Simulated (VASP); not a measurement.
# NaTiO2 (R-3m) in VASP: a series of runs

The runs below take NaTiO2 through single point, with PBEsol.

All numbers are computed with VASP 6.6.1; they aren't measurements. Logs are shortened: lines on timing, memory, paths and dates and some standing lists are left out, and cuts for length are marked.

## 1. The cell of the first run

The structure is trigonal, space group R-3m (No. 166). The conventional cell has a = 2.962 Å, b = 2.962 Å, c = 15.923 Å, α = 90.00°, β = 90.00°, γ = 120.00°. Within 3.0 Å of Na (site symmetry -3m) lie 6 O at 2.31 Å and 6 Na at 2.96 Å. Ti (site symmetry -3m) has 6 O at 2.04 Å within 2.7 Å. O (site symmetry 3m) has 3 Ti at 2.04 Å and 3 Na at 2.31 Å and 3 O at 2.80 Å within 2.8 Å.

## 2. Single point, PBEsol

Contents of INCAR:

```
SYSTEM = NaTiO2
PREC = Accurate
ENCUT = 520
EDIFF = 1E-6
ISMEAR = -1
SIGMA = 0.1
LREAL = .FALSE.
LASPH = .TRUE.
NELM = 80
ALGO = Normal
ISIF = 2
LWAVE = .FALSE.
LCHARG = .FALSE.
GGA = PS
NBANDS = 24
```

Contents of KPOINTS:

```
regular mesh
0
G
  10 10 10
  0 0 0
```

Contents of POSCAR:

```
NaTiO2
1.0
    1.4810506253      0.8550852530      5.3075180810
   -1.4810506253      0.8550852530      5.3075180810
    0.0000000000     -1.7101705061      5.3075180810
Na Ti O
1 1 2
Direct
    0.0000000000      0.0000000000      0.0000000000
    0.5000000000      0.5000000000      0.5000000000
    0.7638040000      0.7638040000      0.7638040000
    0.2361960000      0.2361960000      0.2361960000
```

Potentials or basis: VASP PAW PBE potentials, release 64 (Na_pv, Ti_sv, O).

Command:

```console
$ cat potpaw_PBE.64/Na_pv/POTCAR potpaw_PBE.64/Ti_sv/POTCAR potpaw_PBE.64/O/POTCAR > POTCAR
$ mpirun -np 1 vasp_std > vasp.out
```

OUTCAR:

```text
SYSTEM = NaTiO2
   PREC = Accurate
   ENCUT = 520
   EDIFF = 1E-6
   ISMEAR = -1
   LREAL = .FALSE.
   LASPH = .TRUE.
   NELM = 80
   ISIF = 2
   GGA = PS

 ion  position               nearest neighbor table
   1  0.000  0.000  0.000-   3 2.31   3 2.31   4 2.31   4 2.31   3 2.31   4 2.31
   2  0.500  0.500  0.500-   4 2.04   4 2.04   3 2.04   3 2.04   4 2.04   3 2.04
   3  0.764  0.764  0.764-   2 2.04   2 2.04   2 2.04   1 2.31   1 2.31   1 2.31
   4  0.236  0.236  0.236-   2 2.04   2 2.04   2 2.04   1 2.31   1 2.31   1 2.31

  LATTYP: Found a trigonal (rhomboedric) cell.
 ALAT       =     5.5762379724
 COS(alpha) =     0.8589128682

  Lattice vectors:

 A1 = (   1.4810506253,   0.8550852530,   5.3075180810)
 A2 = (  -1.4810506253,   0.8550852530,   5.3075180810)
 A3 = (   0.0000000000,  -1.7101705061,   5.3075180810)

Analysis of symmetry for initial positions (statically):
=====================================================================
 Subroutine PRICEL returns:
 Original cell was already a primitive cell.

 Routine SETGRP: Setting up the symmetry group for a
 trigonal (rhombohedral) supercell.

 Subroutine GETGRP returns: Found 12 space group operations
 (whereof 12 operations were pure point group operations)
 out of a pool of 12 trial point group operations.

The static configuration has the point symmetry D_3d.

Analysis of symmetry for dynamics (positions and initial velocities):
=====================================================================
 Subroutine PRICEL returns:
 Original cell was already a primitive cell.

 Routine SETGRP: Setting up the symmetry group for a
 trigonal (rhombohedral) supercell.

 Subroutine GETGRP returns: Found 12 space group operations
 (whereof 12 operations were pure point group operations)
 out of a pool of 12 trial point group operations.

The dynamic configuration has the point symmetry D_3d.

 Subroutine INISYM returns: Found 12 space group operations
 (whereof 12 operations are pure point group operations),
 and found     1 'primitive' translations

----------------------------------------------------------------------------------------

                                     Primitive cell

  volume of cell :      40.3294

  direct lattice vectors                    reciprocal lattice vectors
     1.481050625  0.855085253  5.307518081     0.337598183  0.194912339  0.062803994
    -1.481050625  0.855085253  5.307518081    -0.337598183  0.194912339  0.062803994
     0.000000000 -1.710170506  5.307518081     0.000000000 -0.389824678  0.062803994

  length of vectors
     5.576237972  5.576237972  5.576238099     0.394851484  0.394851484  0.394851391

  position of ions in fractional coordinates (direct lattice)
     0.000000000  0.000000000  0.000000000
     0.500000000  0.500000000  0.500000000
     0.763804000  0.763804000  0.763804000
     0.236196000  0.236196000  0.236196000

  ion indices of the primitive-cell ions
   primitive index   ion index
                 1           1
                 2           2
                 3           3
                 4           4

----------------------------------------------------------------------------------------

 KPOINTS: regular mesh

Automatic generation of k-mesh.
 Grid dimensions read from file:
 generate k-points for:   10   10   10

 Generating k-lattice:

  Cartesian coordinates                     Fractional coordinates (reciprocal lattice)
     0.033759818  0.019491234  0.006280399     0.100000000  0.000000000  0.000000000
    -0.033759818  0.019491234  0.006280399     0.000000000  0.100000000  0.000000000
     0.000000000 -0.038982468  0.006280399     0.000000000  0.000000000  0.100000000

  Length of vectors
     0.039485148  0.039485148  0.039485139

  Shift w.r.t. Gamma in fractional coordinates (k-lattice)
     0.000000000  0.000000000  0.000000000

 Subroutine IBZKPT returns following result:
 ===========================================

 Found    116 irreducible k-points:

 Following reciprocal coordinates:
            Coordinates               Weight
  0.000000  0.000000  0.000000      1.000000
  0.100000  0.000000 -0.000000      6.000000
  0.200000  0.000000 -0.000000      6.000000
  0.300000  0.000000 -0.000000      6.000000
  0.400000 -0.000000 -0.000000      6.000000
  0.500000 -0.000000  0.000000      3.000000
[... 16 lines left out ...]
  0.300000  0.300000 -0.000000      6.000000
  0.400000  0.300000 -0.000000     12.000000
 [... further k-points ...]
   k-points           NKPTS =    116   k-points in BZ     NKDIM =    116   number of bands    NBANDS=     24
   number of dos      NEDOS =    301   number of ions     NIONS =      4
   total plane-waves  NPLWV =  74088
   dimension x,y,z NGX =    42 NGY =   42 NGZ =   42
   dimension x,y,z NGXF=    84 NGYF=   84 NGZF=   84
   ions per type =               1   1   2
   NGX,Y,Z   is equivalent  to a cutoff of  12.52, 12.52, 12.52 a.u.
   NGXF,Y,Z  is equivalent  to a cutoff of  25.04, 25.04, 25.04 a.u.
 SYSTEM =  NaTiO2
   PREC   = accura    normal or accurate (medium, high low for compatibility)
   ISTART =      0    job   : 0-new  1-cont  2-samecut
   ICHARG =      2    charge: 1-file 2-atom 10-const
   ISPIN  =      1    spin polarized calculation?
   LNONCOLLINEAR =      F non collinear calculations
   LSORBIT =      F    spin-orbit coupling
   LASPH  =      T    aspherical Exc in radial PAW
   ENCUT  =  520.0 eV  38.22 Ry    6.18 a.u.  10.37 10.37 10.37*2*pi/ulx,y,z
   NELM   =     80;   NELMIN=  2; NELMDL= -5     # of ELM steps
   EDIFF  = 0.1E-05   stopping-criterion for ELM
   LREAL  =      F    real-space projection
[... 7 lines left out ...]
   TEBEG  =    0.0;   TEEND  =   0.0 temperature during run
   PSTRESS=    0.0 pullay stress
   NELECT =      31.0000    total number of electrons
   NUPDOWN=      -1.0000    fix difference up-down
   EMIN   =  10.00;   EMAX   =-10.00  energy-range for DOS
   EFERMI =   0.00;   METHOD = LEGACY
   ISMEAR =    -1;   SIGMA  =   0.10  broadening in eV -4-tet -1-fermi 0-gaus
   EFERMI_NEDOS =   21; number of points for ismear=-14 and -15
   IALGO  =     38    algorithm
   IMIX   =      4    mixing-type and parameters
     AMIX     =   0.40;   BMIX     =  1.00
     AMIX_MAG =   1.60;   BMIX_MAG =  1.00
  volume/ion in A,a.u.               =      10.08        68.04
  Fermi-wavevector in a.u.,A,eV,Ry     =   1.499644  2.833915 30.598561  2.248931
  Thomas-Fermi vector in A             =   2.611247
   LORBIT       =      0    0 simple, 1 ext, 2 COOP (PROOUT), +10 PAW based schemes
   GGA     = PS    functional components
   LHFCALC =     F    Hartree Fock is set to
   AEXX    =    0.0000 exact exchange contribution
   IVDW    =     0    specifies the selected vdW correction
   LEPSILON=     F    determine dielectric tensor
   LRPA    =     F    only Hartree local field effects (RPA)
 non-spin polarized calculation
  energy-cutoff  :      520.00
  volume of cell :       40.33
 maximum number of plane-waves:      1124
 NGX is ok and might be reduce to    42
   NGX = 21   NGY = 21   NGZ = 21

 number of electron      30.9999994 magnetization

 Free energy of the ion-electron system (eV)
  ---------------------------------------------------
  ext. energy  EPLUGINS =         0.00000000
  ---------------------------------------------------
  free energy    TOTEN  =       -30.24134432 eV

  energy without entropy =      -30.17272190  energy(sigma->0) =      -30.20703311

 E-fermi :   7.8674     XC(G=0): -11.6657

 val. band max:        7.8605354409   @ k =   0.5000   0.3000   0.2000
 cond. band min:       7.8707250667   @ k =  -0.4000   0.4000   0.0000
 fundamental gap:      0.0101896258
 Fermi energy:         7.8673769467

 k-point     1 :       0.0000    0.0000    0.0000
  band No.  band energies     occupation
      1     -50.1910      2.00000
      2     -26.5980      2.00000
      3     -26.3642      2.00000
      4     -26.3642      2.00000
      5     -16.5826      2.00000
      6     -16.3826      2.00000
[... 16 lines left out ...]
     23      16.0852      0.00000
     24      21.9820      0.00000

 k-point     2 :       0.1000    0.0000   -0.0000
  band No.  band energies     occupation
      1     -50.1834      2.00000
      2     -26.5826      2.00000
      3     -26.4259      2.00000
      4     -26.3760      2.00000
      5     -16.5712      2.00000
      6     -16.4172      2.00000
[... 16 lines left out ...]
     23      16.1995      0.00000
     24      21.3312      0.00000

 k-point     3 :       0.2000    0.0000   -0.0000
  band No.  band energies     occupation
      1     -50.1632      2.00000
      2     -26.5877      2.00000
      3     -26.5389      2.00000
      4     -26.4067      2.00000
      5     -16.5413      2.00000
      6     -16.5027      2.00000
[... 16 lines left out ...]
     23      16.6093      0.00000
     24      20.1875      0.00000

 k-point     4 :       0.3000    0.0000   -0.0000
  band No.  band energies     occupation
      1     -50.1382      2.00000
      2     -26.7766      2.00000
      3     -26.4895      2.00000
      4     -26.4444      2.00000
      5     -16.6080      2.00000
      6     -16.4972      2.00000
[... 16 lines left out ...]
     23      17.1511      0.00000
     24      19.3803      0.00000

 k-point     5 :       0.4000   -0.0000   -0.0000
  band No.  band energies     occupation
      1     -50.1179      2.00000
      2     -26.9262      2.00000
      3     -26.4748      2.00000
      4     -26.4478      2.00000
      5     -16.6876      2.00000
      6     -16.4631      2.00000
[... 451 lines left out ...]
 k-point    22 :      -0.2000    0.2000    0.0000
  band No.  band energies     occupation
      1     -50.1266      2.00000
      2     -26.8032      2.00000
      3     -26.5292      2.00000
      4     -26.4617      2.00000
      5     -16.6187      2.00000
      6     -16.4880      2.00000
[... 16 lines left out ...]
     23      17.2207      0.00000
     24      19.6213      0.00000

 k-point    23 :       0.3000    0.3000   -0.0000
  band No.  band energies     occupation
      1     -50.1382      2.00000
      2     -26.7768      2.00000
      3     -26.4897      2.00000
      4     -26.4445      2.00000
      5     -16.6056      2.00000
      6     -16.4978      2.00000
[... 16 lines left out ...]
     23      16.7619      0.00000
     24      18.8607      0.00000

 k-point    24 :       0.4000    0.3000   -0.0000
  band No.  band energies     occupation
      1     -50.1242      2.00000
      2     -26.8535      2.00000
      3     -26.4972      2.00000
      4     -26.4583      2.00000
      5     -16.6431      2.00000
      6     -16.4763      2.00000
[... 16 lines left out ...]
     23      16.9314      0.00000
     24      18.7982      0.00000

 [... further k-points ...]

------------------------ aborting loop because EDIFF is reached ----------------------------------------

  FORCE on cell =-STRESS in cart. coord.  units (eV):
  Direction    XX          YY          ZZ          XY          YZ          ZX
  --------------------------------------------------------------------------------------
  -------------------------------------------------------------------------------------
  Total        0.9062532      0.9062538      2.5291020      0.0000000     -0.0000000      0.0000000
  in kB       36.0029505     36.0029737    100.4742747      0.0000000     -0.0000000      0.0000000
  external PRESSURE =      57.4933996 kB  Pullay stress =       0.0000000 kB

 VOLUME and BASIS-vectors are now :
 -----------------------------------------------------------------------------
  energy-cutoff  :      520.00
  volume of cell :       40.33
      direct lattice vectors                 reciprocal lattice vectors
     1.481050625  0.855085253  5.307518081     0.337598183  0.194912339  0.062803994
    -1.481050625  0.855085253  5.307518081    -0.337598183  0.194912339  0.062803994
     0.000000000 -1.710170506  5.307518081     0.000000000 -0.389824678  0.062803994

 POSITION                                       TOTAL-FORCE (eV/Angst)
 -----------------------------------------------------------------------------------
      0.00000      0.00000      0.00000         0.000000     -0.000000     -0.000000
      0.00000     -0.00000      7.96128         0.000000     -0.000000     -0.000000
      0.00000     -0.00000     12.16171         0.000000      0.000000     -0.458699
      0.00000     -0.00000      3.76084         0.000000     -0.000000      0.458699
 -----------------------------------------------------------------------------------
    total drift:                                0.000000      0.000000      0.000000

  FREE ENERGIE OF THE ION-ELECTRON SYSTEM (eV)
  ---------------------------------------------------
  free  energy   TOTEN  =       -30.2413443155 eV

  energy  without entropy=      -30.1727218976  energy(sigma->0) =      -30.20703311
```

Run time: 2.3 min. Hardware: 1 thread of Intel Xeon Platinum 8559C (Emerald Rapids), shared host; peak memory 0.31 GiB.

Results:

```
Free energy            : -30.2413 eV
Pressure               : 5.7 GPa
Largest force          : 0.459 eV/Å
Band gap on the k mesh : zero (an odd number of electrons rules out a gap without spin polarisation)
```

Forces in eV/Å, atoms in the order of the input:
```
Na   0.000  0.000  0.000
Ti   0.000  0.000  0.000
O    0.000  0.000 -0.459
O    0.000  0.000  0.459
```

Stress tensor (GPa, compression positive):
```
 3.60  0.00  0.00
 0.00  3.60  0.00
 0.00  0.00 10.05
```

Caveat: the cell stands under pressure; the PAW data sets were made with another functional, which shifts forces and pressure a little; an odd number of electrons without spin polarisation forces a metal; a magnetic or distorted state may lie lower; semilocal functionals often make such compounds metallic where correlation or magnetic order opens a gap, which also shifts bond lengths.

## 3. Single point, PBEsol

This run uses another cell than the first one, of 10.35 Å³/atom.

Contents of INCAR:

```
PREC = Accurate
ENCUT = 520
EDIFF = 1E-6
ISMEAR = -1
SIGMA = 0.1
LREAL = F
LASPH = T
NELM = 60
ALGO = Normal
ISIF = 2
LWAVE = F
LCHARG = T
GGA = PS
LELF = T
LVHAR = T
NBANDS = 24
```

Contents of KPOINTS:

```
Automatic mesh
0
Gamma
  10 10 10
```

Contents of POSCAR:

```
NaTiO2
1.0
    1.4939299728      0.8625211502      5.3536727288
   -1.4939299728      0.8625211502      5.3536727288
    0.0000000000     -1.7250423004      5.3536727288
Na Ti O
1 1 2
Direct
    0.0000000000      0.0000000000      0.0000000000
    0.5000000000      0.5000000000      0.5000000000
    0.7638040000      0.7638040000      0.7638040000
    0.2361960000      0.2361960000      0.2361960000
```

Potentials or basis: VASP PAW PBE potentials, release 64 (Na_pv, Ti_sv, O).

Command:

```console
$ cat potpaw_PBE.64/Na_pv/POTCAR potpaw_PBE.64/Ti_sv/POTCAR potpaw_PBE.64/O/POTCAR > POTCAR
$ mpirun -np 1 vasp_std > vasp.out
```

Run time: 2.6 min. Hardware: 1 thread of Intel Xeon Platinum 8559C (Emerald Rapids), shared host; peak memory 0.31 GiB.

The run converged. Its results:

```
Free energy            : -30.2645 eV
Pressure               : 1.0 GPa
Largest force          : 0.196 eV/Å
Band gap on the k mesh : zero (an odd number of electrons rules out a gap without spin polarisation)
```

Forces in eV/Å, atoms in the order of the input:
```
Na   0.000  0.000  0.000
Ti   0.000  0.000  0.000
O    0.000  0.000 -0.196
O    0.000  0.000  0.196
```

Stress tensor (GPa, compression positive):
```
-1.18  0.00  0.00
 0.00 -1.18  0.00
 0.00  0.00  5.24
```

Levels at points of the mesh, in eV from the Fermi level:
| k point | band 13 | band 14 | band 15 | band 16 | band 17 | band 18 |
| --- | --- | --- | --- | --- | --- | --- |
| (0.00, 0.00, 0.00) | -4.27 | -3.80 | -3.80 | 0.19 | 0.19 | 0.84 |
| (0.50, 0.00, 0.00) | -5.80 | -5.04 | -4.61 | -0.48 | 1.51 | 1.58 |
| (0.50, 0.50, 0.00) | -5.68 | -4.78 | -4.62 | -0.77 | 1.51 | 1.59 |
| (0.50, 0.50, 0.50) | -5.57 | -3.87 | -3.87 | 0.20 | 0.20 | 0.90 |

Caveat: the PAW data sets were made with another functional, which shifts forces and pressure a little; an odd number of electrons without spin polarisation forces a metal; a magnetic or distorted state may lie lower; semilocal functionals often make such compounds metallic where correlation or magnetic order opens a gap, which also shifts bond lengths.

## 4. Single point, PBEsol

This run uses another cell than the first one, of 10.61 Å³/atom.

Contents of INCAR:

```
ALGO = Normal ; EDIFF = 1E-6
ENCUT = 520 ; GGA = PS
ISIF = 2 ; ISMEAR = -1
LASPH = T ; LCHARG = T
LELF = T ; LREAL = F
LVHAR = T ; LWAVE = F
NBANDS = 24 ; NELM = 100
PREC = Accurate ; SIGMA = 0.1
```

Contents of KPOINTS:

```
k-points
0
Gamma
  10 10 10
```

Contents of POSCAR:

```
NaTiO2
1.0
    1.5065910000      0.8698310000      5.3990450000
   -1.5065910000      0.8698310000      5.3990450000
    0.0000000000     -1.7396620000      5.3990450000
Na Ti O
1 1 2
Direct
    0.0000000000      0.0000000000      0.0000000000
    0.5000000000      0.5000000000      0.5000000000
    0.7638040000      0.7638040000      0.7638040000
    0.2361960000      0.2361960000      0.2361960000
```

Command:

```console
$ cat potpaw_PBE.64/Na_pv/POTCAR potpaw_PBE.64/Ti_sv/POTCAR potpaw_PBE.64/O/POTCAR > POTCAR
$ mpirun -np 1 vasp_std > vasp.out
```

Wall time 3.1 min (1 thread of Intel Xeon Platinum 8559C (Emerald Rapids), shared host); peak memory 0.31 GiB.

Results (log left out):

| Quantity | Value |
| --- | --- |
| Free energy | -30.2580 eV |
| Pressure | -3.2 GPa |
| Largest force | 0.042 eV/Å |
| Band gap on the k mesh | zero (an odd number of electrons rules out a gap without spin polarisation) |

Forces on the atoms (eV/Å):
```
Na   0.000  0.000  0.000
Ti   0.000  0.000  0.000
O    0.000  0.000  0.042
O    0.000  0.000 -0.042
```

Stress tensor (GPa, compression positive):
```
-5.34  0.00  0.00
 0.00 -5.34  0.00
 0.00  0.00  1.03
```

Levels at points of the mesh, in eV from the Fermi level:
```csv
k point,band 11,band 12,band 13,band 14,band 15,band 16,band 17,band 18,band 19,band 20
"(0.00, 0.00, 0.00)",-5.90,-5.90,-4.18,-3.73,-3.73,0.18,0.18,0.81,1.95,3.03
"(0.50, 0.00, 0.00)",-6.31,-5.85,-5.67,-4.94,-4.53,-0.46,1.45,1.51,3.13,3.35
"(0.50, 0.50, 0.00)",-6.37,-5.66,-5.54,-4.69,-4.54,-0.73,1.45,1.53,3.33,3.37
"(0.50, 0.50, 0.50)",-5.86,-5.86,-5.45,-3.80,-3.80,0.19,0.19,0.86,3.07,3.07
```

Caveat: the cell stands under tension; the PAW data sets were made with another functional, which shifts forces and pressure a little; an odd number of electrons without spin polarisation forces a metal; a magnetic or distorted state may lie lower; semilocal functionals often make such compounds metallic where correlation or magnetic order opens a gap, which also shifts bond lengths.

[end of part 1 of 2]
